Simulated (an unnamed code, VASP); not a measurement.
## Cross-check of NaCdCl3 between VASP and the unnamed code

Wanted: the spread between two codes on one cell, functional and k mesh. The two relaxations start from unlike cells of this crystal (the structure described is the unnamed code's start), so only their ends are compared.

Calculated with the unnamed code; plane waves, with VASP 6.6.1 beside it; PBE.

The structure was built from a prototype and need not be the compound's stable phase.

## Step 1: The structure

The structure is cubic, space group Pm-3m (No. 221). The conventional cell has a = 4.977 Å, b = 4.977 Å, c = 4.977 Å, α = 90.00°, β = 90.00°, γ = 90.00°. Cd has 6 Cl at 2.49 Å nearest. Cl has 2 Cd at 2.49 Å and 4 Na at 3.52 Å nearest. Nearest to Na lie 12 Cl at 3.52 Å. As first built, before any earlier steps moved the atoms or strained the cell (in the runner's words): all F replaced by Cl and Mg replaced by Cd in the Pm-3m structure of NaMgF3. Farther neighbours and most contacts between anions are not listed.

Structure file:

```cif
data_structure
_symmetry_space_group_name_H-M 'P 1'
_symmetry_Int_Tables_number 1
_cell_length_a 4.9774
_cell_length_b 4.9774
_cell_length_c 4.9774
_cell_angle_alpha 90.000
_cell_angle_beta 90.000
_cell_angle_gamma 90.000
_cell_volume 123.31
loop_
_atom_site_label
_atom_site_type_symbol
_atom_site_fract_x
_atom_site_fract_y
_atom_site_fract_z
_atom_site_occupancy
Cd1 Cd 0.50000 0.50000 0.50000 1
Cl2 Cl 0.00000 0.50000 0.50000 1
Cl3 Cl 0.50000 0.00000 0.50000 1
Cl4 Cl 0.50000 0.50000 0.00000 1
Na5 Na 0.00000 0.00000 0.00000 1
```

## Step 2: unnamed code: relaxation of cell and atoms, PBE

The unnamed code runs on its default PAW (the set named soft_2) files.

The relaxed volume is the usual yardstick between codes: in a stiff, nearly cubic crystal its relative difference is about their pressure difference at one cell divided by the bulk modulus.

File input.yaml:

```yaml
crystal:
  lattice:
    - [4.97739591, 0.0, 0.0]
    - [0.0, 4.97739591, 0.0]
    - [0.0, 0.0, 4.97739591]
  atoms:
    - { symbol: Cd, position: [0.5, 0.5, 0.5] }
    - { symbol: Cl, position: [0.0, 0.5, 0.5] }
    - { symbol: Cl, position: [0.5, 0.0, 0.5] }
    - { symbol: Cl, position: [0.5, 0.5, 0.0] }
    - { symbol: Na, position: [0.0, 0.0, 0.0] }
kpoints:
  mp_grid: { grid: [5, 5, 5] }
scf:
  occupations: { method: fermi_dirac, width: 0.05 }
hamiltonian:
  xc: pbe
  pseudopotentials: { kind: paw }
output:
  forces: true
  stress: true
relax:
  f_tol: 0.02
  max_steps: 50
  cell: {}
```

On the command line:

```
> dft run input.yaml --threads 4 --pin off --max-ram 8192MiB --backend cpu --events-out ev --progress --plain --runs-dir out
```

Numbers of over 12 decimals in the logs are rounded to 6 here.

Log:

```text
Engine: dft, x86_64-unknown-linux-gnu
Pseudopotentials: kind: paw
Pseudopotential: Cd, paw, valence charge 20, recommended cutoff 420 eV (normal), Cd.paw
Pseudopotential: Cl, paw, valence charge 7, recommended cutoff 420 eV (normal), Cl.paw
Pseudopotential: Na, paw, valence charge 9, recommended cutoff 420 eV (normal), Na.paw
Functional definition: PBE
  parameter kappa = 0.804
  parameter beta = 0.066725
  exchange = pbe_x(kappa = kappa, mu = beta*pi^2/3)
  correlation = pbe_c(beta = beta)
Crystal: 5 atoms, lattice volume = 123.312 Å³
Basis set: ecut = 420 eV, 2469 PW (Γ), exchange–correlation on 72×72×72 points (8 copies of the dense FFT grid, shifted against one another)
Bands: 30, of which v1, the nominal top of the filled ones, is band 25 counted from 1 (24 counted from 0)
Symmetry: 48 space group operations
Space group: Pm-3m (ITA 221), of the structure as read, at distance tolerance 5.0e-5 Å
k-points: 10 of 125
Non-local potential: Cd, projectors of the file, l = 0: 3, l = 1: 2, l = 2: 2, l = 3: 1
Non-local potential: Cl, projectors of the file, l = 0: 2, l = 1: 2, l = 2: 2
Non-local potential: Na, projectors of the file, l = 0: 3, l = 1: 2, l = 2: 1
PAW form: soft (Blöchl's): semilocal exchange-correlation on the pseudo side does not see the compensation charge
PAW one-centre angular grid: Cd, 590 points (default); XC on 64 Gauss nodes
PAW one-centre angular grid: Cl, 110 points (default); XC on 64 Gauss nodes
PAW one-centre angular grid: Na, 110 points (default); XC on 64 Gauss nodes
Initial density: superposition of atomic densities (neutral atoms: chi_scale 0, normalization atom), corrected by the library's trained network
Initial wavefunctions: pseudopotential atomic-orbital guess
Functional: x = pbe(κ = 0.804, μ = 0.219515), c = pbe(β = 0.066725)
SCF iter   1: F=—  HF=-12985.195949 eV  |F-HF|=—  |Δ(HF+E_count)|=         —  Δρ=4.01e-4  dr2=2.89e-4  ethr=1.77e-3  ⟨swp⟩=6.4  Hψ=1291  notcnv=0
preconditioner: auto → Resta (q_TF=auto, 2.347 Å⁻¹)  ε∞=3.0  [insulator: Δε(μ)=2.321 eV  Ē_g=14.826 eV  σ=0.050 eV  W_gap=1.00  n_scr=26 (ndim 8)  ℏωp=21.1 eV  f_vac=0.178  D(μ)=0.00/eV (n_scr^D=0)  ε∞_Penn≈3.0]
SCF iter   2: F=—  HF=-12985.197386 eV  |F-HF|=—  |Δ(HF+E_count)|=   1.44e-3  Δρ=2.06e-4  dr2=8.09e-5  ethr=5.79e-7  ⟨swp⟩=3.0  Hψ=688  notcnv=0
SCF iter   3: F=—  HF=-12985.197485 eV  |F-HF|=—  |Δ(HF+E_count)|=   9.89e-5  Δρ=9.25e-5  dr2=1.78e-5  ethr=1.62e-7  ⟨swp⟩=2.0  Hψ=427  notcnv=0  defer=1
SCF iter   4: F=—  HF=-12985.197488 eV  |F-HF|=—  |Δ(HF+E_count)|=   2.63e-6  Δρ=3.85e-5  dr2=3.25e-6  ethr=3.55e-8  ⟨swp⟩=2.1  Hψ=396  notcnv=0  defer=2
SCF iter   5: F=—  HF=-12985.197487 eV  |F-HF|=—  |Δ(HF+E_count)|=   2.95e-7  Δρ=2.33e-5  dr2=6.14e-7  ethr=6.51e-9  ⟨swp⟩=2.3  Hψ=431  notcnv=0  defer=2
SCF iter   6: F=-12985.197487 eV  HF=-12985.197487 eV  |F-HF|=6.84e-10  |Δ(HF+E_count)|=   1.08e-7  Δρ=5.38e-6  dr2=4.03e-8  ethr=2.00e-10  ⟨swp⟩=3.3  Hψ=1150  notcnv=0
SCF 1 converged in 6 iterations: F = -12985.197487 eV  dr2 = 4.03e-8
  greatest PAW one-centre occupation: 1.000 electrons in one spin orbital (limit 2), on the Cd atom at site 0 (counted from 0), in its partial waves of l = 0
relax step   1: F+E_penalty+E_count = -12985.19748730 eV  Δ(F+E_penalty+E_count) = +0.000e0 eV  max|allowed force component| = 5.539e-29 eV/Å  Δτ_max = 0.0000 Å  P = +6.153 GPa  Ω = 123.312 Å³  (6 SCF iters, dr2 threshold 1.00e-7 eV, accepted)
[...]
relax step   2: F+E_penalty+E_count = -12985.49017121 eV  Δ(F+E_penalty+E_count) = -2.927e-1 eV  max|allowed force component| = 1.358e-28 eV/Å  Δτ_max = 0.0000 Å  P = +1.294 GPa  Ω = 136.780 Å³  energy of the carried Pulay correction = -1.578e-3 eV  (6 SCF iters, dr2 threshold 5.00e-7 eV, accepted)
[...]
relax step   3: F+E_penalty+E_count = -12985.50940268 eV  Δ(F+E_penalty+E_count) = -1.923e-2 eV  max|allowed force component| = 3.280e-28 eV/Å  Δτ_max = 0.0000 Å  P = +0.272 GPa  Ω = 140.876 Å³  energy of the carried Pulay correction = -2.026e-3 eV  (6 SCF iters, dr2 threshold 5.00e-7 eV, accepted)
[...]
relax step   4: F+E_penalty+E_count = -12985.51030058 eV  Δ(F+E_penalty+E_count) = -8.979e-4 eV  max|allowed force component| = 6.771e-30 eV/Å  Δτ_max = 0.0000 Å  P = +0.018 GPa  Ω = 142.009 Å³  energy of the carried Pulay correction = -2.148e-3 eV  (5 SCF iters, dr2 threshold 1.85e-7 eV, accepted)
[...]
relax step   5: F+E_penalty+E_count = -12985.51205271 eV  Δ(F+E_penalty+E_count) = -1.752e-3 eV  max|allowed force component| = 3.361e-29 eV/Å  Δτ_max = 0.0000 Å  P = +0.016 GPa  Ω = 142.009 Å³  stress off target by 1.64e-2 GPa  SCF on the basis re-selected at this cell (its energy is not comparable with the rows above)  (7 SCF iters)
basis re-selected at this cell: Δ(F+E_penalty+E_count) = -1.752e-3 eV, ΔP = -0.001 GPa vs the last step (what re-selecting the basis moved, of the pressure what is left beyond the Pulay correction that the steps carried, after the strain that the cell walked since its last selection, with what the two solves' SCF thresholds leave and, on support functions, any second-order correction that the steps lacked; it is no m [...]
SCF converged after 7 iterations
Free energy (F): -12985.512053 eV
Harris-Foulkes:  -12985.512053 eV  (|F-HF|=2.73e-11)
Internal energy: -12985.512053 eV  (E = F + TS)
E sigma→0 (E₀):  -12985.512053 eV
Fermi energy:    2.962596 eV
--- Per-component energies (eV) ---
  E_band       = -880.687318
  E_kinetic    = 1108.059157
  E_local      = -6901.889349  (includes V_loc(G=0)·N_el)
  E_nonlocal   = 235.681737
  E_hartree    = 2943.974080
  E_xc         = -536.268529
  E_vxc        = -636.656825  (∫ρ·V_xc dr)
  E_paw        = -6326.310386  (= ΣΔE_a)
  E_vpaw       = -573.830566  (= ΣTr[D̂ρ^β])
  E_aug_tail   = 0.000259  (compensation charges beyond the density's cutoff)
  E_ewald      = -3508.759021
  E_smearing   = -0.000000  (= −TS)
  E_closure    = -0.000000  (closes the sum)
  Σ components = -12985.512053   (vs F -12985.512053, Δ=0.00e0)
--- Forces (eV/Å), atoms counted from 1 ---
  atom   1  Cd     0.00000000     0.00000000    -0.00000000
  atom   2  Cl    -0.00000000     0.00000000    -0.00000000
  atom   3  Cl     0.00000000     0.00000000    -0.00000000
  atom   4  Cl     0.00000000     0.00000000     0.00000000
  atom   5  Na    -0.00000000    -0.00000000    -0.00000000
  max |Σ_I F_I| component: 4.43e-29 eV/Å
--- Stress (GPa, compression-positive) ---
        0.016446       0.000000       0.000000
        0.000000       0.016446      -0.000000
        0.000000      -0.000000       0.016446
  P = ⅓ Tr σ = 0.0164 GPa (0.164 kbar)
--- Relaxed structure (4 steps of the walk, 4 accepted, 1 SCFs on fresh bases) ---
  F+E_penalty+E_count = -12985.51205271 eV   max|allowed force component| = 3.361e-29 eV/Å   (the final SCF, on the basis selected at the relaxed cell)
  cell:  # Å, volume = 142.0094 Å³
    - [5.217218, 0, 0]
    - [0, 5.217218, 0]
    - [0, 0, 5.217218]
  atoms:
    - { symbol: Cd, position: [0.5, 0.5, 0.5] }
    - { symbol: Cl, position: [0, 0.5, 0.5] }
    - { symbol: Cl, position: [0.5, 0, 0.5] }
    - { symbol: Cl, position: [0.5, 0.5, 0] }
    - { symbol: Na, position: [0, 0, 0] }
```

Wall time 1.5 s (4 threads of AMD EPYC 9R45 (Zen 5), shared host); peak memory 0.51 GiB.

## Step 3: VASP: relaxation of cell and atoms, PBE

Its own start cell and the same functional, mesh and smearing now go to VASP, with its own data sets.

Lines of VASP's logs that name or quote its potential files are left out.

File INCAR:

```
SYSTEM = NaCdCl3
PREC = Accurate
ENCUT = 500
EDIFF = 1E-07
NELM = 120
ISMEAR = -1
SIGMA = 0.05
LREAL = .FALSE.
ALGO = Normal
GGA = PE
NBANDS = 26
LORBIT = 11
LWAVE = .FALSE.
LCHARG = .FALSE.
ISIF = 3
IBRION = 2
NSW = 80
EDIFFG = -0.005
LASPH = .TRUE.
GGA_COMPAT = .FALSE.
NELMIN = 4
EFERMI = MIDGAP
KPAR = 2
```

File POSCAR:

```
NaCdCl3
1.0
    5.2204477089      0.0000000000      0.0000000000
    0.0000000000      5.2204477089      0.0000000000
    0.0000000000      0.0000000000      5.2204477089
Cd Cl Na
1 3 1
Direct
    0.5000000000      0.5000000000      0.5000000000
    0.0000000000      0.5000000000      0.5000000000
    0.5000000000      0.0000000000      0.5000000000
    0.5000000000      0.5000000000      0.0000000000
    0.0000000000      0.0000000000      0.0000000000
```

File KPOINTS:

```
Automatic mesh
0
Gamma
5 5 5
0 0 0
```

Potentials, in the order of the species: Cd, Cl and Na_pv (PBE family, release 64).

On the command line:

```
> mpirun -np 2 vasp_std
```

Log:

```text
[banner, memory and clock lines left out]
running    2 mpi-ranks, on    1 nodes
 distrk:  each k-point on    1 cores,    2 groups
 distr:  one band on    1 cores,    1 groups

 POSCAR found type information on POSCAR CdClNa
 POSCAR found :  3 types and       5 ions
 LDA part: xc-table for (Slater+PW92), standard interpolation
 POSCAR, INCAR and KPOINTS ok, starting setup
 FFT: planning ... GRIDC
 FFT: planning ... GRID_SOFT
 FFT: planning ... GRID
 WAVECAR not read
 entering main loop
       N       E                     dE             d eps       ncg     rms          rms(c)
DAV:   1     0.343756403578E+03    0.34376E+03   -0.18548E+04   520   0.138E+03
DAV:   2     0.166927257665E+02   -0.32706E+03   -0.31584E+03   634   0.338E+02
DAV:   3    -0.141193343858E+02   -0.30812E+02   -0.30686E+02   568   0.110E+02
DAV:   4    -0.147961874818E+02   -0.67685E+00   -0.67611E+00   680   0.184E+01
DAV:   5    -0.148122088871E+02   -0.16021E-01   -0.16017E-01   662   0.270E+00    0.837E+00
DAV:   6    -0.137690469172E+02    0.10432E+01   -0.19598E+00   616   0.132E+01    0.697E+00
DAV:   7    -0.136582835982E+02    0.11076E+00   -0.66968E-01   626   0.483E+00    0.365E+00
DAV:   8    -0.136565376953E+02    0.17459E-02   -0.10340E-01   564   0.316E+00    0.717E-01
DAV:   9    -0.136542930876E+02    0.22446E-02   -0.20072E-02   644   0.152E+00    0.278E-01
DAV:  10    -0.136545029398E+02   -0.20985E-03   -0.21699E-03   552   0.373E-01    0.722E-02
DAV:  11    -0.136546327583E+02   -0.12982E-03   -0.20658E-03   576   0.443E-01    0.103E-01
DAV:  12    -0.136545069460E+02    0.12581E-03   -0.44265E-04   684   0.211E-01    0.249E-02
DAV:  13    -0.136545050951E+02    0.18509E-05   -0.35958E-05   582   0.397E-02    0.122E-02
DAV:  14    -0.136545045714E+02    0.52367E-06   -0.77437E-06   680   0.231E-02    0.559E-03
DAV:  15    -0.136545043858E+02    0.18566E-06   -0.66334E-07   618   0.668E-03    0.273E-03
DAV:  16    -0.136545042181E+02    0.16768E-06   -0.13282E-07   382   0.267E-03    0.227E-03
DAV:  17    -0.136545042802E+02   -0.62113E-07   -0.15393E-08   308   0.942E-04
   1 F= -.13654504E+02 E0= -.13654504E+02  d E =-.136545E+02
 curvature:   0.00 expect dE= 0.000E+00 dE for cont linesearch  0.000E+00
 trial: gam= 0.00000 g(F)=  0.000E+00 g(S)=  0.101E-03 ort = 0.000E+00 (trialstep = 0.100E+01)
 search vector abs. value=  0.101E-03
 bond charge predicted
       N       E                     dE             d eps       ncg     rms          rms(c)
DAV:   1    -0.136554533449E+02   -0.94913E-03   -0.19942E-02   598   0.133E+00    0.209E-01
DAV:   2    -0.136546908578E+02    0.76249E-03   -0.16617E-03   614   0.380E-01    0.778E-02
DAV:   3    -0.136545848259E+02    0.10603E-03   -0.30595E-04   624   0.131E-01    0.584E-02
DAV:   4    -0.136545664387E+02    0.18387E-04   -0.11462E-05   602   0.276E-02    0.114E-02
DAV:   5    -0.136545633545E+02    0.30842E-05   -0.20165E-06   658   0.107E-02    0.247E-03
DAV:   6    -0.136545632809E+02    0.73643E-07   -0.15556E-07   466   0.363E-03
   2 F= -.13654563E+02 E0= -.13654563E+02  d E =-.590007E-04
 trial-energy change:   -0.000059  1 .order   -0.000059   -0.000101   -0.000017
 step:   1.2089(harm=  1.2089)  dis= 0.00000  next Energy=   -13.654565 (dE=-0.611E-04)
 reached required accuracy - stopping structural energy minimisation
```

OUTCAR, selected parts (step 3):

```text
ion  position               nearest neighbor table
   1  0.500  0.500  0.500-   2 2.61   3 2.61   4 2.61   4 2.61   3 2.61   2 2.61
   2  0.000  0.500  0.500-   1 2.61   1 2.61
   3  0.500  0.000  0.500-   1 2.61   1 2.61
   4  0.500  0.500  0.000-   1 2.61   1 2.61
   5  0.000  0.000  0.000-

  LATTYP: Found a simple cubic cell.
 ALAT       =     5.2204477089

 Subroutine GETGRP returns: Found 48 space group operations
 (whereof 48 operations were pure point group operations)

The static configuration has the point symmetry O_h .

 Found     10 irreducible k-points:

   k-points           NKPTS =     10   k-points in BZ     NKDIM =     10   number of bands    NBANDS=     26

   dimension x,y,z NGX =    40 NGY =   40 NGZ =   40
   dimension x,y,z NGXF=    80 NGYF=   80 NGZF=   80

   ENCUT  =  500.0 eV  36.75 Ry    6.06 a.u.   9.52  9.52  9.52*2*pi/ulx,y,z

   NELECT =      40.0000    total number of electrons

 k-points in reciprocal lattice and weights: Automatic mesh
   0.00000000  0.00000000  0.00000000       0.008
   0.20000000  0.00000000  0.00000000       0.048
   0.40000000  0.00000000  0.00000000       0.048
   0.20000000  0.20000000  0.00000000       0.096
   0.40000000  0.20000000  0.00000000       0.192
   0.40000000  0.40000000  0.00000000       0.096
   0.20000000  0.20000000  0.20000000       0.064
   0.40000000  0.20000000  0.20000000       0.192
   0.40000000  0.40000000  0.20000000       0.192
   0.40000000  0.40000000  0.40000000       0.064

 average (electrostatic) potential at core
       1 -40.6004       2 -94.3654       3 -94.3654       4 -94.3654       5 -49.7256

 E-fermi :   0.1367

 k-point     1 :       0.0000    0.0000    0.0000
  band No.  band energies     occupation
    ...
     16      -1.6034      2.00000
     17      -1.6034      2.00000
     18      -1.4823      2.00000
     19      -1.4823      2.00000
     20      -1.4823      2.00000
     21       1.0429      0.00000
     22       3.1030      0.00000
     23       7.2561      0.00000
     24       7.2561      0.00000
     25       8.3012      0.00000
    ...

 k-point     2 :       0.2000    0.0000    0.0000
  band No.  band energies     occupation
    ...
     16      -1.6536      2.00000
     17      -1.6406      2.00000
     18      -1.6406      2.00000
     19      -1.5087      2.00000
     20      -1.5087      2.00000
     21       1.8164      0.00000
     22       3.4698      0.00000
     23       6.8670      0.00000
     24       7.6703      0.00000
     25       8.0901      0.00000
    ...

 k-point     3 :       0.4000    0.0000    0.0000
  band No.  band energies     occupation
    ...
     16      -1.7415      2.00000
     17      -1.7415      2.00000
     18      -1.7322      2.00000
     19      -1.5214      2.00000
     20      -1.5214      2.00000
     21       3.3019      0.00000
     22       4.3427      0.00000
     23       5.8843      0.00000
     24       7.8727      0.00000
     25       7.8727      0.00000
    ...

  Total        0.0102103      0.0102103      0.0102103     -0.0000000     -0.0000000      0.0000000
  in kB        0.1147845      0.1147845      0.1147845     -0.0000000     -0.0000000      0.0000000
  external PRESSURE =       0.1147845 kB  Pullay stress =       0.0000000 kB

  energy-cutoff  :      500.00
  volume of cell :      142.52
      direct lattice vectors                 reciprocal lattice vectors
     5.223423569  0.000000000 -0.000000000     0.191445321  0.000000000 -0.000000000
    -0.000000000  5.223423569 -0.000000000    -0.000000000  0.191445321 -0.000000000
     0.000000000  0.000000000  5.223423569     0.000000000  0.000000000  0.191445321

 POSITION                                       TOTAL-FORCE (eV/Angst)
 -----------------------------------------------------------------------------------
      2.61171      2.61171      2.61171        -0.000000     -0.000000      0.000000
     -0.00000      2.61171      2.61171         0.000000      0.000000      0.000000
      2.61171      0.00000      2.61171        -0.000000      0.000000      0.000000
      2.61171      2.61171     -0.00000         0.000000      0.000000      0.000000
      0.00000      0.00000      0.00000         0.000000     -0.000000      0.000000
 -----------------------------------------------------------------------------------
    total drift:                               -0.000000      0.000000     -0.000000

  FREE ENERGIE OF THE ION-ELECTRON SYSTEM (eV)
  ---------------------------------------------------
  free  energy   TOTEN  =       -13.6545632809 eV

  energy  without entropy=      -13.6545632804  energy(sigma->0) =      -13.65456328

 reached required accuracy - stopping structural energy minimisation

 total charge
# of ion       s       p       d       tot
------------------------------------------
    1        0.323   0.239   9.621  10.183
    2        1.596   3.535   0.000   5.131
    3        1.596   3.535   0.000   5.131
    4        1.596   3.535   0.000   5.131
    5        0.010   5.949   0.000   5.959
--------------------------------------------------
tot          5.120  16.794   9.621  31.535

[... 3 further parts left out ...]
```

## Step 4: Comparison

Known differences besides the potentials themselves: the data sets hold 50 valence electrons in the unnamed code (on its default PAW (the set named soft_2) files) and 40 in VASP; the cutoff is 420 eV in the unnamed code and 500 eV in VASP; the unnamed code adds a Pulay correction to the stress that steers its cell, VASP none. Total energies have different zeros and are not compared.

Both answers:

```tsv
quantity	unnamed code	VASP	difference
volume (Å³)	142.01	142.52	-0.36 %
edge a after relaxation, in the typed setting (Å)	5.217	5.223	-0.12 %
```

## Step 5: What came out

```yaml
difference_in_volume_relaxation_of_cell_and_atoms_pbe: -0.36 %
```

The difference in volume is -0.36 % (relaxation of cell and atoms, PBE), within the 1.2 % picked in this series as the mark of a large difference, as far as the stopping tolerances let one tell. The data sets hold unlike numbers of valence electrons (50 in the unnamed code and 40 in VASP), so part of the differences may come from the potentials. Such differences can come from data sets, numerical settings and the points named under the comparisons, not from the functional's error against experiment.

[Lines on the potential files, build, host, timing and source positions are cut from VASP's logs without a mark.]

[Logs are printed without paths, hosts, clocks, repeated set-up lines and the standing remarks that a program may print on its own settings, such as how far it seeks lower states.]

[Hosts, paths, dates, database ids (printed as entryN), source tags and the programs' standing remarks are cut or masked in the printed files.]

[VASP runs that did not converge can be left out without a line of their own.]
